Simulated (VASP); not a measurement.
LiC6: single point with PBEsol

LiC6:

```
Li C
1.0
     4.30693    0.00000    0.00000
    -2.15347    3.72991    0.00000
     0.00000    0.00000    3.64950
Li C
1 6
Direct
  0.00000 0.00000 0.00000
  0.00000 0.33361 0.50000
  0.66639 0.66639 0.50000
  0.33361 0.00000 0.50000
  0.00000 0.66639 0.50000
  0.33361 0.33361 0.50000
  0.66639 0.00000 0.50000
```

```yaml
Program: VASP 6.6.1
Task: single point
Functional: PBEsol
Potentials_or_basis: VASP PAW PBE potentials, release 64 (Li_sv, C)
Cutoff: 520 eV
k_mesh: 7 × 7 × 7
Occupations: methfessel-paxton, width 0.15 eV
Spin: no spin polarisation
Dipole_correction: no
Further_INCAR_settings: ALGO = Normal; EDIFF = 1e-06; NBANDS = 22
```

- Largest force: 0.032 eV/Å

Forces in eV/Å, atoms in the order of the input:
```
Li   0.000  0.000  0.000
C   -0.016  0.028  0.000
C   -0.016 -0.028  0.000
C    0.032  0.000  0.000
C    0.016 -0.028  0.000
C    0.016  0.028  0.000
C   -0.032  0.000  0.000
```

Levels at points of the mesh, in eV from the Fermi level:
| k point | band 9 | band 10 | band 11 | band 12 | band 13 | band 14 | band 15 | band 16 | band 17 | band 18 |
| --- | --- | --- | --- | --- | --- | --- | --- | --- | --- | --- |
| (0.00, 0.00, 0.00) | -8.76 | -4.38 | -4.38 | -1.45 | -1.45 | -1.10 | -1.10 | 1.36 | 6.32 | 6.32 |

It took 44 s on 1 thread of AMD EPYC 7R43 64-Core Processor (Zen 3), with other jobs on the host, peak memory 0.14 GiB.

Caveat: the PAW data sets were made with another functional, which shifts forces and pressure a little.
